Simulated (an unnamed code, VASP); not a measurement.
# HgF2: VASP beside the unnamed code

Wanted: the spread between two codes on one cell, functional and k mesh. The cell is taken from a series of runs on this material, whose earlier steps may have relaxed or scaled it; both programs get it as it stands.

Main program and level: unnamed code; plane waves, with VASP 6.6.1 beside it; single point at PBEsol.

### 1. Starting point

The cell holds 12 atoms: 8 F and 4 Hg. Cell: a = 3.917 Å, b = 3.917 Å, c = 26.195 Å, α = 90.0°, β = 90.0°, γ = 120.0°. It derives from HgF2. The (1 1 1) slab of HgF2, cut from the database cell (so at first; earlier steps may have moved the atoms). Vacuum lies along c.

### 2. The unnamed code: single point, PBEsol

The unnamed code runs on its default PAW (the set named soft_2) files.

A single point gives forces, pressure and levels at one fixed geometry, so differences don't come from the geometry; what else differs is listed under the comparison.

File input.yaml:

```yaml
crystal:
  lattice:
    - [3.9173715678, 0.0, 0.0]
    - [-1.9586857839, 3.3925432938, 0.0]
    - [0.0, 0.0, 26.1948217196]
  atoms:
    - { symbol: F, position: [0.0, 0.0, 0.28631613] }
    - { symbol: F, position: [0.33333333, 0.66666667, 0.34736866] }
    - { symbol: F, position: [0.66666667, 0.33333333, 0.4084212] }
    - { symbol: F, position: [0.0, 0.0, 0.46947373] }
    - { symbol: F, position: [0.33333333, 0.66666667, 0.531804577] }
    - { symbol: F, position: [0.66666667, 0.33333333, 0.5931526423] }
    - { symbol: F, position: [0.0, 0.0, 0.6560284379] }
    - { symbol: F, position: [0.33333333, 0.66666667, 0.7162077306] }
    - { symbol: Hg, position: [0.66666667, 0.33333333, 0.3168424] }
    - { symbol: Hg, position: [0.33333333, 0.66666667, 0.43894747] }
    - { symbol: Hg, position: [0.0, 0.0, 0.56254155] }
    - { symbol: Hg, position: [0.66666667, 0.33333333, 0.6863936895] }
hamiltonian:
  xc: pbesol
  pseudopotentials: { kind: paw }
kpoints:
  mp_grid: { grid: [6, 6, 1] }
  band_path:
    path:
      - [0.0, 0.0, 0.0]
      - [0.03846, 0.0, 0.0]
      - [0.07692, 0.0, 0.0]
      - [0.15385, 0.0, 0.0]
      - [0.19231, 0.0, 0.0]
      - [0.26923, 0.0, 0.0]
      - [0.30769, 0.0, 0.0]
      - [0.34615, 0.0, 0.0]
      - [0.42308, 0.0, 0.0]
      - [0.46154, 0.0, 0.0]
      - [0.5, 0.0, 0.0]
      - [0.48718, 0.02564, 0.0]
      - [0.47436, 0.05128, 0.0]
      - [0.44872, 0.10256, 0.0]
      - [0.4359, 0.12821, 0.0]
      - [0.41026, 0.17949, 0.0]
      - [0.39744, 0.20513, 0.0]
      - [0.37179, 0.25641, 0.0]
      - [0.35897, 0.28205, 0.0]
      - [0.34615, 0.30769, 0.0]
      - [0.33333, 0.33333, 0.0]
      - [0.30769, 0.30769, 0.0]
      - [0.25641, 0.25641, 0.0]
      - [0.23077, 0.23077, 0.0]
      - [0.20513, 0.20513, 0.0]
      - [0.15385, 0.15385, 0.0]
      - [0.12821, 0.12821, 0.0]
      - [0.07692, 0.07692, 0.0]
      - [0.05128, 0.05128, 0.0]
      - [0.0, 0.0, 0.0]
    npoints: 1
scf:
  occupations: { method: gaussian, width: 0.05 }
  n_extra_bands: 12
efield:
  axis: 3
  dipole_correction: true
  ramp_width: 0.04
output:
  forces: true
  eigenvalues: true
```

Run with:

```console
> dft run input.yaml --threads 4 --pin off --max-ram 9216MiB --backend cpu --events-out ev --progress --plain --runs-dir out
```

Numbers of over 12 decimals in the logs are rounded to 6 here.

What it wrote:

```text
scf.n_extra_bands = 12 over 68 filled bands (N_el = 136.0): the run solves 80 bands
Engine: dft, aarch64-unknown-linux-gnu
Pseudopotentials: kind: paw
Pseudopotential: F, paw, valence charge 7, recommended cutoff 420 eV (normal), F.paw
Pseudopotential: Hg, paw, valence charge 20, recommended cutoff 420 eV (normal), Hg.paw
Functional definition: PBEsol
  exchange = pbesol_x
  correlation = pbesol_c
Crystal: 12 atoms, lattice volume = 348.125 Å³
Basis set: ecut = 420 eV, 6867 PW (Γ), exchange–correlation on 54×54×360 points (8 copies of the dense FFT grid, shifted against one another)
Bands: 80, of which v1, the nominal top of the filled ones, is band 68 counted from 1 (67 counted from 0)
Symmetry: 6 space group operations
Space group: P3m1 (ITA 156), of the structure as read, at distance tolerance 7.0e-5 Å
k-points: 7 of 36 (time reversal used)
Non-local potential: F, projectors of the file, l = 0: 2, l = 1: 2, l = 2: 1
Non-local potential: Hg, projectors of the file, l = 0: 3, l = 1: 2, l = 2: 2, l = 3: 1
PAW form: soft (Blöchl's): semilocal exchange-correlation on the pseudo side does not see the compensation charge
PAW frozen core: F, regenerated for the run's functional, and the local potential with it (the file was generated under x = pbe(κ = 0.804, μ = 0.219515), c = pbe(β = 0.066725))
PAW frozen core: Hg, regenerated for the run's functional, and the local potential with it (the file was generated under x = pbe(κ = 0.804, μ = 0.219515), c = pbe(β = 0.066725))
PAW one-centre angular grid: F, 110 points (default); XC on 64 Gauss nodes
PAW one-centre angular grid: Hg, 590 points (default); XC on 64 Gauss nodes
Initial density: superposition of atomic densities (neutral atoms: chi_scale 0, normalization atom), corrected by the library's trained network
Initial wavefunctions: pseudopotential atomic-orbital guess
Functional: x = pbesol(κ = 0.804, μ = 0.123457), c = pbesol(β = 0.046)
SCF iter   1: F=—  HF=-61069.668504 eV  |F-HF|=—  |Δ(HF+E_count)|=         —  Δρ=1.12e-2  dr2=2.87e-1  ethr=1.77e-3  p=0.005 e·Å  D=2.66e-3 V/Å  ΔV_dip=-0.07 eV  dr2_dipole=1.68e-6  V_vac-E_F(+/−)=7.23/7.30 eV  ⟨swp⟩=6.4  Hψ=2231  notcnv=0  defer=15
efield: sawtooth ramp at fractional position 0.9813 (placed from the atoms, in the widest stretch of the axis that holds none; the zero of the levels goes with the place), width 0.0400; the density the first Hamiltonian is built on has a dipole p = 0.005 e·Å; the dipole correction subtracts the counter field D = 2.66e-3 V/Å, which shifts the + side's vacuum level by -0.07 eV against the − side's; the planar-averaged density in the ramp window peaks in size at 5.6e-6 e/Å³
preconditioner: auto → Resta (q_TF=auto, 2.333 Å⁻¹)  ε∞=3.5  [insulator: Δε(μ)=0.938 eV  Ē_g=12.853 eV  σ=0.050 eV  W_gap=1.00  n_scr=84 (ndim 8)  ℏωp=20.3 eV  f_vac=0.525  D(μ)=0.00/eV (n_scr^D=0)  ε∞_Penn≈3.5  vacuum switching on, ρ_ref=1.2e-2 e/Å³]
SCF iter   2: F=—  HF=-61069.597317 eV  |F-HF|=—  |Δ(HF+E_count)|=   7.12e-2  Δρ=2.91e-3  dr2=1.49e-2  ethr=2.11e-4  p=0.005 e·Å  D=2.70e-3 V/Å  ΔV_dip=-0.07 eV  dr2_dipole=8.00e-8  V_vac-E_F(+/−)=7.37/7.44 eV  ⟨swp⟩=2.0  Hψ=1036  notcnv=0  defer=56
SCF iter   3: F=—  HF=-61069.594353 eV  |F-HF|=—  |Δ(HF+E_count)|=   2.96e-3  Δρ=7.86e-4  dr2=1.84e-3  ethr=1.09e-5  p=0.005 e·Å  D=2.77e-3 V/Å  ΔV_dip=-0.07 eV  dr2_dipole=2.26e-7  V_vac-E_F(+/−)=7.36/7.44 eV  ⟨swp⟩=2.0  Hψ=892  notcnv=0  defer=56
SCF iter   4: F=—  HF=-61069.594706 eV  |F-HF|=—  |Δ(HF+E_count)|=   3.53e-4  Δρ=3.72e-4  dr2=3.09e-4  ethr=1.36e-6  p=0.005 e·Å  D=2.76e-3 V/Å  ΔV_dip=-0.07 eV  dr2_dipole=3.35e-8  V_vac-E_F(+/−)=7.38/7.45 eV  ⟨swp⟩=2.0  Hψ=816  notcnv=0  defer=56
SCF iter   5: F=—  HF=-61069.594711 eV  |F-HF|=—  |Δ(HF+E_count)|=   4.81e-6  Δρ=1.64e-4  dr2=6.78e-5  ethr=2.27e-7  p=0.005 e·Å  D=2.81e-3 V/Å  ΔV_dip=-0.07 eV  dr2_dipole=3.90e-8  V_vac-E_F(+/−)=7.38/7.45 eV  ⟨swp⟩=2.0  Hψ=844  notcnv=0  defer=56
SCF iter   6: F=—  HF=-61069.594849 eV  |F-HF|=—  |Δ(HF+E_count)|=   1.38e-4  Δρ=4.26e-5  dr2=5.72e-6  ethr=4.99e-8  p=0.005 e·Å  D=2.79e-3 V/Å  ΔV_dip=-0.07 eV  dr2_dipole=6.63e-10  V_vac-E_F(+/−)=7.38/7.45 eV  ⟨swp⟩=2.0  Hψ=850  notcnv=0  defer=56
SCF iter   7: F=—  HF=-61069.594855 eV  |F-HF|=—  |Δ(HF+E_count)|=   5.91e-6  Δρ=3.82e-5  dr2=3.71e-6  ethr=4.21e-9  p=0.005 e·Å  D=2.79e-3 V/Å  ΔV_dip=-0.07 eV  dr2_dipole=4.13e-9  V_vac-E_F(+/−)=7.38/7.45 eV  ⟨swp⟩=2.0  Hψ=868  notcnv=0  defer=56
SCF iter   8: F=—  HF=-61069.594855 eV  |F-HF|=—  |Δ(HF+E_count)|=   1.76e-8  Δρ=1.11e-5  dr2=3.06e-7  ethr=2.73e-9  p=0.005 e·Å  D=2.79e-3 V/Å  ΔV_dip=-0.07 eV  dr2_dipole=4.64e-10  V_vac-E_F(+/−)=7.38/7.45 eV  ⟨swp⟩=2.0  Hψ=868  notcnv=0  defer=56
SCF iter   9: F=-61069.594855 eV  HF=-61069.594855 eV  |F-HF|=2.45e-8  |Δ(HF+E_count)|=   1.49e-7  Δρ=4.70e-6  dr2=5.37e-8  ethr=7.35e-11  p=0.005 e·Å  D=2.79e-3 V/Å  ΔV_dip=-0.07 eV  dr2_dipole=1.30e-10  V_vac-E_F(+/−)=7.38/7.45 eV  ⟨swp⟩=15.9  Hψ=2896  notcnv=0
SCF 1 converged in 9 iterations: F = -61069.594855 eV  dr2 = 5.37e-8
  greatest PAW one-centre occupation: 1.000 electrons in one spin orbital (limit 2), on the Hg atom at site 11 (counted from 0), in its partial waves of l = 0
NSCF: frozen V_eff on 30 k-points
efield: sawtooth ramp at fractional position 0.9813 (kept from the solve that this one continues, or follows in the run), width 0.0400; the density the first Hamiltonian is built on has a dipole p = 0.005 e·Å; the dipole correction subtracts the counter field D = 2.79e-3 V/Å, which shifts the + side's vacuum level by -0.07 eV against the − side's; the planar-averaged density in the ramp window peaks in size at 2.2e-6 e/Å³
SCF converged after 9 iterations
Free energy (F): -61069.594855 eV
Harris-Foulkes:  -61069.594855 eV  (|F-HF|=2.45e-8)
Internal energy: -61069.594855 eV  (E = F + TS)
E sigma→0 (E₀):  -61069.594855 eV
Fermi energy:    -0.196485 eV
Dipole field:    D = 0.002782 V/Å  (p = 0.005351 e·Å, saw-weighted, corrected)
Work function:   Φ+ = 7.3790 eV   Φ− = 7.4520 eV
Levels:          The Fermi level and band energies are counted from a zero that moves with the ramp; work functions are not
--- Per-component energies (eV) ---
  E_band       = -2985.034070
  E_kinetic    = 4039.900701
  E_local      = -161713.797290  (includes V_loc(G=0)·N_el)
  E_nonlocal   = 915.155605
  E_hartree    = 78951.302068
  E_xc         = -1488.390230
  E_vxc        = -1836.414713  (∫ρ·V_xc dr)
  E_paw        = -40750.788793  (= ΣΔE_a)
  E_vpaw       = -2292.498697  (= ΣTr[D̂ρ^β])
  E_aug_tail   = 0.019456  (compensation charges beyond the density's cutoff)
  E_efield     = 0.000007  (sawtooth field / dipole correction)
  E_vefield    = 0.001159  (∫n·V_field dr)
  E_ewald      = 58975.349474
  E_core_change = 1.654146  (= ΣΔE_core)
  E_smearing   = -0.000000  (= −TS)
  E_closure    = 0.000000  (closes the sum)
  Σ components = -61069.594855   (vs F -61069.594855, Δ=0.00e0)
--- Forces (eV/Å), atoms counted from 1 ---
  atom   1  F      0.00000000    -0.00000000     0.09284313
  atom   2  F      0.00000000     0.00000000    -0.08992945
  atom   3  F      0.00000000    -0.00000000     0.07343402
  atom   4  F      0.00000000     0.00000000     0.04570280
  atom   5  F      0.00000000    -0.00000000    -0.00867006
  atom   6  F      0.00000000     0.00000000    -0.01782549
  atom   7  F      0.00000000    -0.00000000    -0.01061137
  atom   8  F      0.00000000     0.00000000    -0.04147785
  atom   9  Hg    -0.00000000    -0.00000000    -0.10693853
  atom  10  Hg     0.00000000     0.00000000     0.10541884
  atom  11  Hg    -0.00000000     0.00000000    -0.01561756
  atom  12  Hg     0.00000000     0.00000000    -0.02635814
  max |Σ_I F_I| component: 2.96e-5 eV/Å
--- Band table (eV; the first three rows and the last of 7) ---
  k-point 0: bands = [... 64 lower, -0.7491, -0.7491, -0.7199, -0.7199, 0.3252, 0.9777, 2.0154, 3.1380, ... 8 higher]
  k-point 1: bands = [... 64 lower, -0.8972, -0.8539, -0.8065, -0.7776, 1.2060, 1.6410, 2.4526, 3.4097, ... 8 higher]
  k-point 2: bands = [... 64 lower, -0.9365, -0.9011, -0.8461, -0.8213, 2.7364, 2.9283, 3.3993, 3.9980, ... 8 higher]
  k-point 6: bands = [... 64 lower, -1.2826, -1.1972, -0.9607, -0.9186, 3.8887, 3.9063, 4.2057, 4.2780, ... 8 higher]
```

Elapsed: 21 s, on 4 threads of Arm Neoverse V1, shared host; peak memory 1.1 GiB.

### 3. VASP: single point, PBEsol

The same cell, functional, mesh and smearing now go to VASP, with its own data sets and cutoff.

Lines of VASP's logs that name or quote its potential files are left out.

File INCAR:

```
SYSTEM = HgF2
PREC = Accurate
ENCUT = 790
EDIFF = 1E-06
NELM = 100
ISMEAR = 0
SIGMA = 0.05
LREAL = .FALSE.
ALGO = Normal
GGA = PS
NBANDS = 84
LORBIT = 11
LWAVE = .FALSE.
LCHARG = .FALSE.
KPAR = 4
ISIF = 0
LDIPOL = .TRUE.
IDIPOL = 3
DIPOL = 0.5 0.5 0.501
LVHAR = .TRUE.
```

File POSCAR:

```
HgF2
1.0
    3.9173715678      0.0000000000      0.0000000000
   -1.9586857839      3.3925432938      0.0000000000
    0.0000000000      0.0000000000     26.1948217196
F Hg
8 4
Direct
    0.0000000000      0.0000000000      0.2863161300
    0.3333333300      0.6666666700      0.3473686600
    0.6666666700      0.3333333300      0.4084212000
    0.0000000000      0.0000000000      0.4694737300
    0.3333333300      0.6666666700      0.5318045770
    0.6666666700      0.3333333300      0.5931526423
    0.0000000000      0.0000000000      0.6560284379
    0.3333333300      0.6666666700      0.7162077306
    0.6666666700      0.3333333300      0.3168424000
    0.3333333300      0.6666666700      0.4389474700
    0.0000000000      0.0000000000      0.5625415500
    0.6666666700      0.3333333300      0.6863936895
```

File KPOINTS:

```
Automatic mesh
0
Gamma
6 6 1
0 0 0
```

PAW data sets: F_GW and Hg_sv_GW (PBE family, release 64).

Run with:

```console
> mpirun -np 4 vasp_std
```

What it wrote:

```text
[banner, memory and clock lines left out]
running    4 mpi-ranks, on    1 nodes
 distrk:  each k-point on    1 cores,    4 groups
 distr:  one band on    1 cores,    1 groups

 POSCAR found type information on POSCAR F Hg
 POSCAR found :  2 types and      12 ions
|                                                                             |
|               ----> ADVICE to this user running VASP <----                  |
|                                                                             |
|     You enforced a specific xc type in the INCAR file but a different       |
|     [... a line on the potential file left out ...]
|     I HOPE YOU KNOW WHAT YOU ARE DOING!                                     |
|                                                                             |

 LDA part: xc-table for (Slater+PW92), standard interpolation
 POSCAR, INCAR and KPOINTS ok, starting setup
 FFT: planning ... GRIDC
 FFT: planning ... GRID_SOFT
 FFT: planning ... GRID
 WAVECAR not read
 entering main loop
       N       E                     dE             d eps       ncg     rms          rms(c)
DAV:   1     0.293588157301E+04    0.29359E+04   -0.93048E+04  1304   0.227E+03
DAV:   2     0.453162347330E+03   -0.24827E+04   -0.22438E+04  1184   0.786E+02
DAV:   3    -0.964865010496E+01   -0.46281E+03   -0.45170E+03  1832   0.299E+02
DAV:   4    -0.390581777373E+02   -0.29410E+02   -0.29026E+02  1616   0.111E+02
DAV:   5    -0.407289954888E+02   -0.16708E+01   -0.16683E+01  1792   0.269E+01    0.300E+01
DAV:   6    -0.347303441632E+02    0.59987E+01   -0.21636E+01  1688   0.345E+01    0.274E+01
DAV:   7    -0.346133955037E+02    0.11695E+00   -0.16010E+00  1440   0.833E+00    0.195E+01
DAV:   8    -0.345056637170E+02    0.10773E+00   -0.96460E-01  1512   0.676E+00    0.201E+00
DAV:   9    -0.344686950604E+02    0.36969E-01   -0.12232E-01  1728   0.326E+00    0.699E-01
DAV:  10    -0.344686317641E+02    0.63296E-04   -0.18516E-02  1540   0.873E-01    0.650E-01
DAV:  11    -0.344687860187E+02   -0.15425E-03   -0.92053E-04  1776   0.275E-01    0.194E-01
DAV:  12    -0.344688611301E+02   -0.75111E-04   -0.14532E-04  1740   0.102E-01    0.861E-02
DAV:  13    -0.344689016118E+02   -0.40482E-04   -0.16502E-05  1480   0.316E-02    0.264E-02
DAV:  14    -0.344689365553E+02   -0.34944E-04   -0.77686E-06  1300   0.186E-02    0.628E-03
DAV:  15    -0.344689544006E+02   -0.17845E-04   -0.17666E-06  1032   0.982E-03    0.365E-03
DAV:  16    -0.344689653861E+02   -0.10986E-04   -0.84735E-07   896   0.582E-03    0.315E-03
DAV:  17    -0.344689749494E+02   -0.95633E-05   -0.10328E-06   912   0.670E-03    0.151E-03
DAV:  18    -0.344689814691E+02   -0.65197E-05   -0.84345E-07   896   0.460E-03    0.900E-04
DAV:  19    -0.344689835921E+02   -0.21230E-05   -0.37838E-07   880   0.426E-03    0.170E-03
DAV:  20    -0.344689840945E+02   -0.50241E-06   -0.20980E-07   824   0.380E-03
   1 F= -.34468984E+02 E0= -.34468984E+02  d E =-.826378E-25
```

(Part 1 of 2 ends here.)

[Lines on the potential files, build, host, timing and source positions are cut from VASP's logs without a mark.]

[Logs are printed without paths, hosts, clocks, repeated set-up lines and the standing remarks that a program may print on its own settings, such as how far it seeks lower states.]

[Hosts, paths, dates, database ids (printed as entryN), source tags and the programs' standing remarks are cut or masked in the printed files.]
